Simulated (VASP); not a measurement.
# ThGa2 (P1) in VASP: further runs

One crystal, ThGa2, is run at these levels: LDA; tasks: single point, molecular dynamics.

Program: VASP 6.6.1. These are calculated values, not measurements. Logs are shortened: lines on timing, memory, paths and dates and some standing lists are left out, and cuts for length are marked.

**1. Starting point**

The typed cell holds 3 atoms: a = 4.249 Å, b = 4.249 Å, c = 4.253 Å, α = 90.00°, β = 90.00°, γ = 120.00°.

**2. Single point, LDA**

INCAR

```
ALGO = Normal
EDIFF = 1E-6
ENCUT = 520
ISIF = 2
ISMEAR = -1
LASPH = True
LCHARG = True
LELF = True
LREAL = False
LVHAR = True
LWAVE = False
NBANDS = 26
NELM = 100
PREC = Accurate
SIGMA = 0.08
```

KPOINTS

```
k-points
0
Gamma
  5 5 5
```

POSCAR

```
ThGa2
1.0
    4.2490000000      0.0000000000      0.0000000000
   -2.1245000000      3.6797419407      0.0000000000
    0.0000000000      0.0000000000      4.2530000000
Th Ga
1 2
Direct
    0.0053964506      0.0060553159      0.0016317893
    0.3389663611      0.6555957018      0.5072466494
    0.6430746373      0.3242523577      0.4873225958
```

Potentials or basis: VASP PAW LDA potentials, release 64 (Th, Ga_d).

Command:

```bash
$ cat potpaw_LDA.64/Th/POTCAR potpaw_LDA.64/Ga_d/POTCAR > POTCAR
$ mpirun -np 1 vasp_std > vasp.out
```

OUTCAR:

```text
EDIFF = 1E-6
   ENCUT = 520
   ISIF = 2
   ISMEAR = -1
   LASPH = True
   LREAL = False
   NELM = 100
   PREC = Accurate

 ion  position               nearest neighbor table
   1  0.005  0.006  0.002-   3 3.13   2 3.18   3 3.21   2 3.22   2 3.23   3 3.25   3 3.25   2 3.26
                             2 3.28   2 3.31   3 3.33   3 3.33
   2  0.339  0.656  0.507-   3 2.34   3 2.47   3 2.56   1 3.18   1 3.22   1 3.23   1 3.26   1 3.28
                             1 3.31
   3  0.643  0.324  0.487-   2 2.34   2 2.47   2 2.56   1 3.13   1 3.21   1 3.25   1 3.25   1 3.33
                             1 3.33

  LATTYP: Found a hexagonal cell.
 ALAT       =     4.2490000000
 C/A-ratio  =     1.0009413980

  Lattice vectors:

 A1 = (   4.2490000000,   0.0000000000,   0.0000000000)
 A2 = (  -2.1245000000,   3.6797419407,   0.0000000000)
 A3 = (   0.0000000000,   0.0000000000,   4.2530000000)

Analysis of symmetry for initial positions (statically):
=====================================================================
 Subroutine PRICEL returns:
 Original cell was already a primitive cell.

 Routine SETGRP: Setting up the symmetry group for a
 hexagonal supercell.

 Subroutine GETGRP returns: Found  1 space group operations
 (whereof  1 operations were pure point group operations)
 out of a pool of 24 trial point group operations.

The static configuration has the point symmetry C_1 .

Analysis of symmetry for dynamics (positions and initial velocities):
=====================================================================
 Subroutine PRICEL returns:
 Original cell was already a primitive cell.

 Routine SETGRP: Setting up the symmetry group for a
 hexagonal supercell.

 Subroutine GETGRP returns: Found  1 space group operations
 (whereof  1 operations were pure point group operations)
 out of a pool of 24 trial point group operations.

The dynamic configuration has the point symmetry C_1 .

 Subroutine INISYM returns: Found  1 space group operations
 (whereof  1 operations are pure point group operations),
 and found     1 'primitive' translations

----------------------------------------------------------------------------------------

                                     Primitive cell

  volume of cell :      66.4966

  direct lattice vectors                    reciprocal lattice vectors
     4.249000000  0.000000000  0.000000000     0.235349494  0.135879094  0.000000000
    -2.124500000  3.679741941  0.000000000     0.000000000  0.271758187  0.000000000
     0.000000000  0.000000000  4.253000000     0.000000000  0.000000000  0.235128145

  length of vectors
     4.249000000  4.249000000  4.253000000     0.271758187  0.271758187  0.235128145

  position of ions in fractional coordinates (direct lattice)
     0.005396451  0.006055316  0.001631789
     0.338966361  0.655595702  0.507246649
     0.643074637  0.324252358  0.487322596

  ion indices of the primitive-cell ions
   primitive index   ion index
                 1           1
                 2           2
                 3           3

----------------------------------------------------------------------------------------

 KPOINTS: k-points

Automatic generation of k-mesh.
 Grid dimensions read from file:
 generate k-points for:    5    5    5

 Generating k-lattice:

  Cartesian coordinates                     Fractional coordinates (reciprocal lattice)
     0.047069899  0.027175819  0.000000000     0.200000000  0.000000000  0.000000000
     0.000000000  0.054351637  0.000000000     0.000000000  0.200000000  0.000000000
     0.000000000  0.000000000  0.047025629     0.000000000  0.000000000  0.200000000

  Length of vectors
     0.054351637  0.054351637  0.047025629

  Shift w.r.t. Gamma in fractional coordinates (k-lattice)
     0.000000000  0.000000000  0.000000000

 Subroutine IBZKPT returns following result:
 ===========================================

 Found     63 irreducible k-points:

 Following reciprocal coordinates:
            Coordinates               Weight
  0.000000  0.000000  0.000000      1.000000
  0.200000 -0.000000  0.000000      2.000000
  0.000000  0.200000  0.000000      2.000000
 -0.200000  0.200000  0.000000      2.000000
  0.400000  0.000000  0.000000      2.000000
  0.000000  0.400000  0.000000      2.000000
[... 16 lines left out ...]
 -0.400000  0.400000  0.200000      2.000000
 -0.400000 -0.000000  0.200000      2.000000
 [... further k-points ...]
   k-points           NKPTS =     63   k-points in BZ     NKDIM =     63   number of bands    NBANDS=     26
   number of dos      NEDOS =    301   number of ions     NIONS =      3
   total plane-waves  NPLWV =  32768
   dimension x,y,z NGX =    32 NGY =   32 NGZ =   32
   dimension x,y,z NGXF=    64 NGYF=   64 NGZF=   64
   ions per type =               1   2
   NGX,Y,Z   is equivalent  to a cutoff of  12.52, 12.52, 12.51 a.u.
   NGXF,Y,Z  is equivalent  to a cutoff of  25.04, 25.04, 25.02 a.u.
 SYSTEM =  unknown system
   PREC   = accura    normal or accurate (medium, high low for compatibility)
   ISTART =      0    job   : 0-new  1-cont  2-samecut
   ICHARG =      2    charge: 1-file 2-atom 10-const
   ISPIN  =      1    spin polarized calculation?
   LNONCOLLINEAR =      F non collinear calculations
   LSORBIT =      F    spin-orbit coupling
   LASPH  =      T    aspherical Exc in radial PAW
   ENCUT  =  520.0 eV  38.22 Ry    6.18 a.u.   7.90  7.90  7.91*2*pi/ulx,y,z
   NELM   =    100;   NELMIN=  2; NELMDL= -5     # of ELM steps
   EDIFF  = 0.1E-05   stopping-criterion for ELM
   LREAL  =      F    real-space projection
   EDIFFG = 0.1E-04   stopping-criterion for IOM
   NSW    =      0    number of steps for IOM
   IBRION =     -1    ionic relax: 0-MD 1-quasi-New 2-CG
   NFREE  =      0    steps in history (QN), initial steepest desc. (CG)
   ISIF   =      2    stress and relaxation
   ISYM   =      2    0-nonsym 1-usesym 2-fastsym
   POTIM  = 0.5000    time-step for ionic-motion
   TEBEG  =    0.0;   TEEND  =   0.0 temperature during run
   PSTRESS=    0.0 pullay stress
   NELECT =      38.0000    total number of electrons
   NUPDOWN=      -1.0000    fix difference up-down
   EMIN   =  10.00;   EMAX   =-10.00  energy-range for DOS
   EFERMI =   0.00;   METHOD = LEGACY
   ISMEAR =    -1;   SIGMA  =   0.08  broadening in eV -4-tet -1-fermi 0-gaus
   EFERMI_NEDOS =   21; number of points for ismear=-14 and -15
   IALGO  =     38    algorithm
   IMIX   =      4    mixing-type and parameters
     AMIX     =   0.40;   BMIX     =  1.00
     AMIX_MAG =   1.60;   BMIX_MAG =  1.00
  volume/ion in A,a.u.               =      22.17       149.58
  Fermi-wavevector in a.u.,A,eV,Ry     =   1.358531  2.567251 25.110999  1.845606
  Thomas-Fermi vector in A             =   2.485356
   LORBIT       =      0    0 simple, 1 ext, 2 COOP (PROOUT), +10 PAW based schemes
   GGA     = CA    functional components
   LHFCALC =     F    Hartree Fock is set to
   AEXX    =    0.0000 exact exchange contribution
   IVDW    =     0    specifies the selected vdW correction
   LEPSILON=     F    determine dielectric tensor
   LRPA    =     F    only Hartree local field effects (RPA)
 non-spin polarized calculation
  energy-cutoff  :      520.00
  volume of cell :       66.50
 maximum number of plane-waves:      1808
   NGX = 15   NGY = 15   NGZ = 15

 number of electron      38.0000001 magnetization

 Free energy of the ion-electron system (eV)
  ---------------------------------------------------
  ext. energy  EPLUGINS =         0.00000000
  ---------------------------------------------------
  free energy    TOTEN  =       -17.31847094 eV

  energy without entropy =      -17.29894370  energy(sigma->0) =      -17.30870732

 E-fermi :   6.6750     XC(G=0): -11.4001

 val. band max:        6.6635774001   @ k =  -0.2000  -0.4000   0.0000
 cond. band min:       6.6941194684   @ k =   0.4000   0.4000   0.0000
 fundamental gap:      0.0305420684
 Fermi energy:         6.6750029127

 k-point     1 :       0.0000    0.0000    0.0000
  band No.  band energies     occupation
      1     -33.0232      2.00000
      2     -10.9701      2.00000
      3     -10.7801      2.00000
      4     -10.7603      2.00000
      5      -8.4016      2.00000
      6      -8.2680      2.00000
[... 18 lines left out ...]
     25       9.0941      0.00000
     26       9.5657      0.00000

 k-point     2 :       0.2000   -0.0000    0.0000
  band No.  band energies     occupation
      1     -33.0174      2.00000
      2     -10.9618      2.00000
      3     -10.9568      2.00000
      4     -10.7933      2.00000
      5      -8.4137      2.00000
      6      -8.3027      2.00000
[... 18 lines left out ...]
     25       9.0325      0.00000
     26       9.0957      0.00000

 k-point     3 :       0.0000    0.2000    0.0000
  band No.  band energies     occupation
      1     -33.0174      2.00000
      2     -10.9591      2.00000
      3     -10.9493      2.00000
      4     -10.8009      2.00000
      5      -8.4346      2.00000
      6      -8.3589      2.00000
[... 18 lines left out ...]
     25       9.0427      0.00000
     26       9.1003      0.00000

 k-point     4 :      -0.2000    0.2000    0.0000
  band No.  band energies     occupation
      1     -33.0175      2.00000
      2     -10.9586      2.00000
      3     -10.9369      2.00000
      4     -10.8105      2.00000
      5      -8.4597      2.00000
      6      -8.3633      2.00000
[... 18 lines left out ...]
     25       9.0594      0.00000
     26       9.1086      0.00000

 k-point     5 :       0.4000    0.0000    0.0000
  band No.  band energies     occupation
      1     -33.0079      2.00000
      2     -11.2258      2.00000
      3     -10.9430      2.00000
      4     -10.8446      2.00000
      5      -8.4435      2.00000
      6      -8.3905      2.00000
[... 18 lines left out ...]
     25       8.9101      0.00000
     26       9.2555      0.00000

 k-point     6 :       0.0000    0.4000    0.0000
  band No.  band energies     occupation
      1     -33.0080      2.00000
      2     -11.2122      2.00000
      3     -10.9419      2.00000
      4     -10.8526      2.00000
      5      -8.4876      2.00000
      6      -8.4604      2.00000
[... 427 lines left out ...]
 k-point    21 :       0.4000    0.0000    0.2000
  band No.  band energies     occupation
      1     -33.0049      2.00000
      2     -11.1950      2.00000
      3     -11.0601      2.00000
      4     -10.8420      2.00000
      5      -8.4458      2.00000
      6      -8.3832      2.00000
[... 18 lines left out ...]
     25       8.8296      0.00000
     26       8.9177      0.00000

 k-point    22 :       0.0000    0.4000    0.2000
  band No.  band energies     occupation
      1     -33.0050      2.00000
      2     -11.1826      2.00000
      3     -11.0610      2.00000
      4     -10.8502      2.00000
      5      -8.4894      2.00000
      6      -8.4508      2.00000
[... 18 lines left out ...]
     25       8.8428      0.00000
     26       8.9015      0.00000

 k-point    23 :      -0.4000    0.4000    0.2000
  band No.  band energies     occupation
      1     -33.0051      2.00000
      2     -11.1662      2.00000
      3     -11.0617      2.00000
      4     -10.8601      2.00000
      5      -8.5423      2.00000
      6      -8.4665      2.00000
[... 18 lines left out ...]
     25       8.8343      0.00000
     26       8.8964      0.00000

 k-point    24 :      -0.4000   -0.0000    0.2000
  band No.  band energies     occupation
      1     -33.0049      2.00000
      2     -11.1946      2.00000
      3     -11.0613      2.00000
      4     -10.8418      2.00000
      5      -8.4438      2.00000
      6      -8.3807      2.00000
[... 18 lines left out ...]
     25       8.8388      0.00000
     26       8.9109      0.00000

 [... further k-points ...]
[... 5 lines left out ...]
  --------------------------------------------------------------------------------------
  -------------------------------------------------------------------------------------
  Total       -1.5229011     -1.7621759     -2.0351259     -0.5675318      0.0401154      0.0003926
  in kB      -36.6929658    -42.4580805    -49.0345718    -13.6741807      0.9665461      0.0094604
  external PRESSURE =     -42.7285394 kB  Pullay stress =       0.0000000 kB

 VOLUME and BASIS-vectors are now :
 -----------------------------------------------------------------------------
  energy-cutoff  :      520.00
  volume of cell :       66.50
      direct lattice vectors                 reciprocal lattice vectors
     4.249000000  0.000000000  0.000000000     0.235349494  0.135879094  0.000000000
    -2.124500000  3.679741941  0.000000000     0.000000000  0.271758187  0.000000000
     0.000000000  0.000000000  4.253000000     0.000000000  0.000000000  0.235128145

 POSITION                                       TOTAL-FORCE (eV/Angst)
 -----------------------------------------------------------------------------------
      0.01006      0.02228      0.00694        -0.161049     -0.307241     -0.104533
      0.04745      2.41242      2.15732        -0.997231      0.366831      0.059629
      2.04355      1.19316      2.07258         1.158280     -0.059590      0.044904
 -----------------------------------------------------------------------------------
    total drift:                                0.000330     -0.000293     -0.000116

  FREE ENERGIE OF THE ION-ELECTRON SYSTEM (eV)
  ---------------------------------------------------
  free  energy   TOTEN  =       -17.3184709427 eV

  energy  without entropy=      -17.2989437017  energy(sigma->0) =      -17.30870732
```

Wall time 40 s (1 thread of Intel Xeon Platinum 8559C (Emerald Rapids), shared host); peak memory 0.24 GiB.

Results:

* Free energy: -17.3185 eV
* Pressure: -4.3 GPa
* Largest force: 1.161 eV/Å
* Band gap on the k mesh: none (metal or under the smearing width)

Forces on the atoms (eV/Å):
```
Th  -0.161 -0.307 -0.105
Ga  -0.997  0.367  0.060
Ga   1.158 -0.060  0.045
```

Caveat: spin-orbit coupling is left out, which moves the levels of the heavy elements; forces of over 1 eV/Å show positions far from the minimum, so gaps and moduli don't describe the material at rest.

**3. Single point, LDA**

INCAR

```
PREC = Accurate
ENCUT = 520
EDIFF = 1E-6
ISMEAR = -1
SIGMA = 0.08
LREAL = F
LASPH = T
NELM = 100
ALGO = Normal
ISIF = 2
LWAVE = F
LCHARG = F
GGA = CA
NBANDS = 26
```

KPOINTS

```
regular mesh
0
Gamma
  5 5 5
```

POSCAR

```
ThGa2
1.0
    4.2490000000      0.0000000000      0.0000000000
   -2.1245000000      3.6797419407      0.0000000000
    0.0000000000      0.0000000000      4.2530000000
Th Ga
1 2
Direct
    0.0100548685      0.0113415562      0.0030355043
    0.3392040078      0.6475405174      0.5149475664
    0.6273337318      0.3147150041      0.4749499177
```

Potentials or basis: VASP PAW LDA potentials, release 64 (Th, Ga_d).

Command:

```bash
$ cat potpaw_LDA.64/Th/POTCAR potpaw_LDA.64/Ga_d/POTCAR > POTCAR
$ mpirun -np 1 vasp_std > vasp.out
```

Wall time 39 s (1 thread of Intel Xeon Platinum 8559C (Emerald Rapids), shared host); peak memory 0.24 GiB.

The run converged. Its results:

```
Free energy            : -17.2022 eV
Pressure               : -3.4 GPa
Largest force          : 1.803 eV/Å
Band gap on the k mesh : none (metal or under the smearing width)
```

Forces in eV/Å, atoms in the order of the input:
```
Th  -0.341 -0.600 -0.214
Ga  -1.459  0.666  0.129
Ga   1.799 -0.065  0.085
```

Stress tensor (GPa, compression positive):
```
-2.49 -1.98  0.07
-1.98 -3.46  0.36
 0.07  0.36 -4.27
```

Levels at points of the mesh, in eV from the Fermi level:
```
           k point  band 15  band 16  band 17  band 18  band 19  band 20  band 21  band 22  band 23  band 24
(0.00, 0.00, 0.00)    -9.90    -1.75    -1.25    -1.14    -0.68    -0.19     1.09     1.42     1.78     1.79
```

Caveat: spin-orbit coupling is left out, which moves the levels of the heavy elements; forces of over 1 eV/Å show positions far from the minimum, so gaps and moduli don't describe the material at rest.

(Continued in part 2 of 2.)
